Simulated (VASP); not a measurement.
# TaCuN2 (R-3m) in VASP: further runs

TaCuN2 is run at these levels: PBEsol; tasks: single point.

All numbers are computed with VASP 6.6.1; they aren't measurements. Logs are shortened: lines on timing, memory, paths and dates and some standing lists are left out, and cuts for length are marked.

## Step 1: The cell of the first run

Symmetry: R-3m, No. 166, trigonal system. Conventional cell: a = 3.136 Å, b = 3.136 Å, c = 17.438 Å, α = 90.00°, β = 90.00°, γ = 120.00°. Ta (site symmetry -3m) has 6 N at 1.99 Å within 2.6 Å. Cu (site symmetry -3m) has 2 N at 2.08 Å within 2.7 Å. N (site symmetry 3m) has 3 Ta at 1.99 Å and 1 Cu at 2.08 Å and 3 N at 2.46 Å within 2.6 Å.

## Step 2: Single point, PBEsol

The input, INCAR:

```
SYSTEM = TaCuN2
PREC = Accurate
ENCUT = 600
EDIFF = 1E-6
ISMEAR = 0
SIGMA = 0.1
LREAL = .FALSE.
LASPH = .TRUE.
NELM = 120
ALGO = Normal
ISIF = 2
LWAVE = .FALSE.
LCHARG = .FALSE.
GGA = PS
NBANDS = 24
GGA_COMPAT = .FALSE.
```

The input, KPOINTS:

```
regular mesh
0
G
  6 6 6
  0 0 0
```

The input, POSCAR:

```
TaCuN2
1.0
    1.5680000000      0.9052852221      5.8126666667
   -1.5680000000      0.9052852221      5.8126666667
    0.0000000000     -1.8105704442      5.8126666667
Ta Cu N
1 1 2
Direct
    0.5000000000      0.5000000000      0.5000000000
    0.0000000000      0.0000000000      0.0000000000
    0.1190003333      0.1190003333      0.1190003333
    0.8809996667      0.8809996667      0.8809996667
```

Potentials or basis: VASP PAW PBE potentials, release 64 (Ta_pv, Cu, N).

On the command line:

```bash
$ cat potpaw_PBE.64/Ta_pv/POTCAR potpaw_PBE.64/Cu/POTCAR potpaw_PBE.64/N/POTCAR > POTCAR
$ mpirun -np 1 vasp_std > vasp.out
```

OUTCAR:

```text
SYSTEM = TaCuN2
   PREC = Accurate
   ENCUT = 600
   EDIFF = 1E-6
   ISMEAR = 0
   LREAL = .FALSE.
   LASPH = .TRUE.
   NELM = 120
   ISIF = 2
   GGA = PS

 ion  position               nearest neighbor table
   1  0.500  0.500  0.500-   3 1.99   3 1.99   4 1.99   4 1.99   3 1.99   4 1.99
   2  0.000  0.000  0.000-   3 2.08   4 2.08
   3  0.119  0.119  0.119-   1 1.99   1 1.99   1 1.99   2 2.08
   4  0.881  0.881  0.881-   1 1.99   1 1.99   1 1.99   2 2.08

  LATTYP: Found a trigonal (rhomboedric) cell.
 ALAT       =     6.0881244330
 COS(alpha) =     0.8673353939

  Lattice vectors:

 A1 = (   1.5680000000,   0.9052852221,   5.8126666667)
 A2 = (  -1.5680000000,   0.9052852221,   5.8126666667)
 A3 = (   0.0000000000,  -1.8105704442,   5.8126666667)

Analysis of symmetry for initial positions (statically):
=====================================================================
 Subroutine PRICEL returns:
 Original cell was already a primitive cell.

 Routine SETGRP: Setting up the symmetry group for a
 trigonal (rhombohedral) supercell.

 Subroutine GETGRP returns: Found 12 space group operations
 (whereof 12 operations were pure point group operations)
 out of a pool of 12 trial point group operations.

The static configuration has the point symmetry D_3d.

Analysis of symmetry for dynamics (positions and initial velocities):
=====================================================================
 Subroutine PRICEL returns:
 Original cell was already a primitive cell.

 Routine SETGRP: Setting up the symmetry group for a
 trigonal (rhombohedral) supercell.

 Subroutine GETGRP returns: Found 12 space group operations
 (whereof 12 operations were pure point group operations)
 out of a pool of 12 trial point group operations.

The dynamic configuration has the point symmetry D_3d.

 Subroutine INISYM returns: Found 12 space group operations
 (whereof 12 operations are pure point group operations),
 and found     1 'primitive' translations

----------------------------------------------------------------------------------------

                                     Primitive cell

  volume of cell :      49.5060

  direct lattice vectors                    reciprocal lattice vectors
     1.568000000  0.905285222  5.812666667     0.318877551  0.184104040  0.057346026
    -1.568000000  0.905285222  5.812666667    -0.318877551  0.184104040  0.057346026
     0.000000000 -1.810570444  5.812666667     0.000000000 -0.368208080  0.057346026

  length of vectors
     6.088124433  6.088124433  6.088124433     0.372646960  0.372646960  0.372646960

  position of ions in fractional coordinates (direct lattice)
     0.500000000  0.500000000  0.500000000
     0.000000000  0.000000000  0.000000000
     0.119000333  0.119000333  0.119000333
     0.880999667  0.880999667  0.880999667

  ion indices of the primitive-cell ions
   primitive index   ion index
                 1           1
                 2           2
                 3           3
                 4           4

----------------------------------------------------------------------------------------

 KPOINTS: regular mesh

Automatic generation of k-mesh.
 Grid dimensions read from file:
 generate k-points for:    6    6    6

 Generating k-lattice:

  Cartesian coordinates                     Fractional coordinates (reciprocal lattice)
     0.053146259  0.030684007  0.009557671     0.166666667 -0.000000000 -0.000000000
    -0.053146259  0.030684007  0.009557671    -0.000000000  0.166666667 -0.000000000
     0.000000000 -0.061368013  0.009557671    -0.000000000 -0.000000000  0.166666667

  Length of vectors
     0.062107827  0.062107827  0.062107827

  Shift w.r.t. Gamma in fractional coordinates (k-lattice)
     0.000000000  0.000000000  0.000000000

 Subroutine IBZKPT returns following result:
 ===========================================

 Found     32 irreducible k-points:

 Following reciprocal coordinates:
            Coordinates               Weight
  0.000000  0.000000  0.000000      1.000000
  0.166667  0.000000  0.000000      6.000000
  0.333333  0.000000  0.000000      6.000000
  0.500000  0.000000  0.000000      3.000000
  0.166667  0.166667  0.000000      6.000000
  0.333333  0.166667 -0.000000     12.000000
[... 16 lines left out ...]
  0.500000  0.500000  0.166667      6.000000
 -0.333333  0.500000  0.166667     12.000000
 [... further k-points ...]
   k-points           NKPTS =     32   k-points in BZ     NKDIM =     32   number of bands    NBANDS=     24
   number of dos      NEDOS =    301   number of ions     NIONS =      4
   total plane-waves  NPLWV = 125000
   dimension x,y,z NGX =    50 NGY =   50 NGZ =   50
   dimension x,y,z NGXF=   100 NGYF=  100 NGZF=  100
   ions per type =               1   1   2
   NGX,Y,Z   is equivalent  to a cutoff of  13.65, 13.65, 13.65 a.u.
   NGXF,Y,Z  is equivalent  to a cutoff of  27.31, 27.31, 27.31 a.u.
 SYSTEM =  TaCuN2
   PREC   = accura    normal or accurate (medium, high low for compatibility)
   ISTART =      0    job   : 0-new  1-cont  2-samecut
   ICHARG =      2    charge: 1-file 2-atom 10-const
   ISPIN  =      1    spin polarized calculation?
   LNONCOLLINEAR =      F non collinear calculations
   LSORBIT =      F    spin-orbit coupling
   LASPH  =      T    aspherical Exc in radial PAW
   ENCUT  =  600.0 eV  44.10 Ry    6.64 a.u.  12.16 12.16 12.16*2*pi/ulx,y,z
   NELM   =    120;   NELMIN=  2; NELMDL= -5     # of ELM steps
   EDIFF  = 0.1E-05   stopping-criterion for ELM
   LREAL  =      F    real-space projection
   EDIFFG = 0.1E-04   stopping-criterion for IOM
   NSW    =      0    number of steps for IOM
   IBRION =     -1    ionic relax: 0-MD 1-quasi-New 2-CG
   NFREE  =      0    steps in history (QN), initial steepest desc. (CG)
   ISIF   =      2    stress and relaxation
   ISYM   =      2    0-nonsym 1-usesym 2-fastsym
   POTIM  = 0.5000    time-step for ionic-motion
   TEBEG  =    0.0;   TEEND  =   0.0 temperature during run
   PSTRESS=    0.0 pullay stress
   NELECT =      32.0000    total number of electrons
   NUPDOWN=      -1.0000    fix difference up-down
   EMIN   =  10.00;   EMAX   =-10.00  energy-range for DOS
   EFERMI =   0.00;   METHOD = LEGACY
   ISMEAR =     0;   SIGMA  =   0.10  broadening in eV -4-tet -1-fermi 0-gaus
   EFERMI_NEDOS =   21; number of points for ismear=-14 and -15
   IALGO  =     38    algorithm
   IMIX   =      4    mixing-type and parameters
     AMIX     =   0.40;   BMIX     =  1.00
     AMIX_MAG =   1.60;   BMIX_MAG =  1.00
  volume/ion in A,a.u.               =      12.38        83.52
  Fermi-wavevector in a.u.,A,eV,Ry     =   1.415486  2.674880 27.260624  2.003599
  Thomas-Fermi vector in A             =   2.536919
   LORBIT       =      0    0 simple, 1 ext, 2 COOP (PROOUT), +10 PAW based schemes
   GGA     = PS    functional components
   LHFCALC =     F    Hartree Fock is set to
   AEXX    =    0.0000 exact exchange contribution
   IVDW    =     0    specifies the selected vdW correction
   LEPSILON=     F    determine dielectric tensor
   LRPA    =     F    only Hartree local field effects (RPA)
 non-spin polarized calculation
 Gauss-broadening in eV      SIGMA  =   0.10
  energy-cutoff  :      600.00
  volume of cell :       49.51
 maximum number of plane-waves:      1679
 NGX is ok and might be reduce to    50
   NGX = 25   NGY = 25   NGZ = 25

 number of electron      32.0000006 magnetization

 Free energy of the ion-electron system (eV)
  ---------------------------------------------------
  ext. energy  EPLUGINS =         0.00000000
  ---------------------------------------------------
  free energy    TOTEN  =       -34.92914395 eV

  energy without entropy =      -34.92914395  energy(sigma->0) =      -34.92914395

 E-fermi :   5.3277     XC(G=0): -11.6799

 val. band max:        4.8808692257   @ k =   0.5000   0.5000   0.5000
 cond. band min:       5.7699779318   @ k =  -0.3333   0.3333   0.3333
 fundamental gap:      0.8891087061
 Fermi energy:         5.3276529076

 k-point     1 :       0.0000    0.0000    0.0000
  band No.  band energies     occupation
      1     -30.0599      2.00000
      2     -29.7445      2.00000
      3     -29.7445      2.00000
      4     -11.9117      2.00000
      5      -7.7675      2.00000
      6      -2.3384      2.00000
[... 16 lines left out ...]
     23      15.7762      0.00000
     24      15.7762      0.00000

 k-point     2 :       0.1667    0.0000    0.0000
  band No.  band energies     occupation
      1     -30.0296      2.00000
      2     -29.9475      2.00000
      3     -29.7870      2.00000
      4     -11.2504      2.00000
      5      -8.3285      2.00000
      6      -1.8415      2.00000
[... 16 lines left out ...]
     23      15.1091      0.00000
     24      16.2918      0.00000

 k-point     3 :       0.3333    0.0000    0.0000
  band No.  band energies     occupation
      1     -30.3320      2.00000
      2     -29.9660      2.00000
      3     -29.8707      2.00000
      4     -10.1225      2.00000
      5      -8.8398      2.00000
      6      -1.7028      2.00000
[... 16 lines left out ...]
     23      14.4973      0.00000
     24      15.1759      0.00000
[... 514 lines left out ...]
 k-point    23 :       0.5000    0.5000    0.1667
  band No.  band energies     occupation
      1     -30.3320      2.00000
      2     -29.9661      2.00000
      3     -29.8707      2.00000
      4     -10.1439      2.00000
      5      -8.8127      2.00000
      6      -2.0145      2.00000
[... 16 lines left out ...]
     23      14.4844      0.00000
     24      14.5390      0.00000

 k-point    24 :      -0.3333    0.5000    0.1667
  band No.  band energies     occupation
      1     -30.4160      2.00000
      2     -30.0196      2.00000
      3     -29.9343      2.00000
      4      -9.7484      2.00000
      5      -8.6905      2.00000
      6      -1.8780      2.00000
[... 16 lines left out ...]
     23      14.2326      0.00000
     24      14.6073      0.00000

 [... further k-points ...]

------------------------ aborting loop because EDIFF is reached ----------------------------------------

  FORCE on cell =-STRESS in cart. coord.  units (eV):
  Direction    XX          YY          ZZ          XY          YZ          ZX
  --------------------------------------------------------------------------------------
  -------------------------------------------------------------------------------------
  Total        8.1553045      8.1553045      1.0786333      0.0000000      0.0000000      0.0000000
  in kB      263.9323370    263.9323370     34.9081042      0.0000000      0.0000000      0.0000000
  external PRESSURE =     187.5909261 kB  Pullay stress =       0.0000000 kB

 VOLUME and BASIS-vectors are now :
 -----------------------------------------------------------------------------
  energy-cutoff  :      600.00
  volume of cell :       49.51
      direct lattice vectors                 reciprocal lattice vectors
     1.568000000  0.905285222  5.812666667     0.318877551  0.184104040  0.057346026
    -1.568000000  0.905285222  5.812666667    -0.318877551  0.184104040  0.057346026
     0.000000000 -1.810570444  5.812666667     0.000000000 -0.368208080  0.057346026

 POSITION                                       TOTAL-FORCE (eV/Angst)
 -----------------------------------------------------------------------------------
      0.00000      0.00000      8.71900        -0.000000      0.000000      0.000000
      0.00000      0.00000      0.00000         0.000000      0.000000      0.000000
      0.00000      0.00000      2.07513         0.000000     -0.000000     -6.508352
      0.00000      0.00000     15.36287         0.000000      0.000000      6.508352
 -----------------------------------------------------------------------------------
    total drift:                               -0.000000     -0.000000      0.000000

  FREE ENERGIE OF THE ION-ELECTRON SYSTEM (eV)
  ---------------------------------------------------
  free  energy   TOTEN  =       -34.9291439524 eV

  energy  without entropy=      -34.9291439524  energy(sigma->0) =      -34.92914395
```

It took 2 min on 1 thread of Intel Xeon Platinum 8488C (Sapphire Rapids), shared host; peak memory 0.37 GiB.

What came out:

* Free energy: -34.9291 eV
* Pressure: 18.8 GPa
* Largest force: 6.508 eV/Å
* Band gap on the k mesh: 0.89 eV (least direct gap 1.43 eV)

Forces in eV/Å, atoms in the order of the input:
```
Ta   0.000  0.000  0.000
Cu   0.000  0.000  0.000
N    0.000  0.000 -6.508
N    0.000  0.000  6.508
```

Caveat: the stress differs along the axes, from 3 to 26 GPa; the PAW data sets were made with another functional, which shifts forces and pressure a little; spin-orbit coupling is left out, which moves the levels of the heavy elements. A k mesh can miss the band edges.

## Step 3: Single point, PBEsol, non-collinear spin, zero start, spin-orbit coupling

The input, INCAR:

```
PREC = Accurate
ENCUT = 600
EDIFF = 1E-6
ISMEAR = 0
SIGMA = 0.1
LREAL = F
LASPH = T
NELM = 200
ALGO = Normal
ISIF = 2
LWAVE = F
LCHARG = F
MAGMOM = 0 0 0 0 0 0 0 0 0 0 0 0
LORBIT = 11
LSORBIT = T
GGA_COMPAT = F
LORBMOM = T
LMAXMIX = 4
GGA = PS
NBANDS = 46
```

The input, KPOINTS:

```
regular mesh
0
Gamma
  6 6 6
```

POSCAR is that of step 2.

Potentials or basis: VASP PAW PBE potentials, release 64 (Ta_pv, Cu, N).

On the command line:

```bash
$ cat potpaw_PBE.64/Ta_pv/POTCAR potpaw_PBE.64/Cu/POTCAR potpaw_PBE.64/N/POTCAR > POTCAR
$ mpirun -np 1 vasp_ncl > vasp.out
```

Run time: 12 min. Hardware: 1 thread of Intel Xeon Platinum 8488C (Sapphire Rapids), shared host; peak memory 0.88 GiB.

It converged, with:

```yaml
Free_energy: -35.5588 eV
Pressure: 18.9 GPa
Largest_force: 6.509 eV/Å
Net_moment: 0.00 μB per cell
Valence_electrons_inside_the_program's_atomic_spheres: Ta 9.16; Cu 9.79; N 3.83
```

Forces in eV/Å, atoms in the order of the input:
```
Ta   0.000  0.000  0.000
Cu   0.000  0.000  0.000
N    0.000  0.000 -6.509
N    0.000  0.000  6.509
```

Stress tensor (GPa, compression positive):
```
26.55  0.00  0.00
 0.00 26.55  0.00
 0.00  0.00  3.46
```

Moments on the atoms (μB; x, y, z):
```
Ta  0.00 0.00 0.00
Cu  0.00 0.00 0.00
N   0.00 0.00 0.00
N   0.00 0.00 0.00
```

Caveat: the k points lie up to 0.39 Å⁻¹ apart; the PAW data sets were made with another functional, which shifts forces and pressure a little.
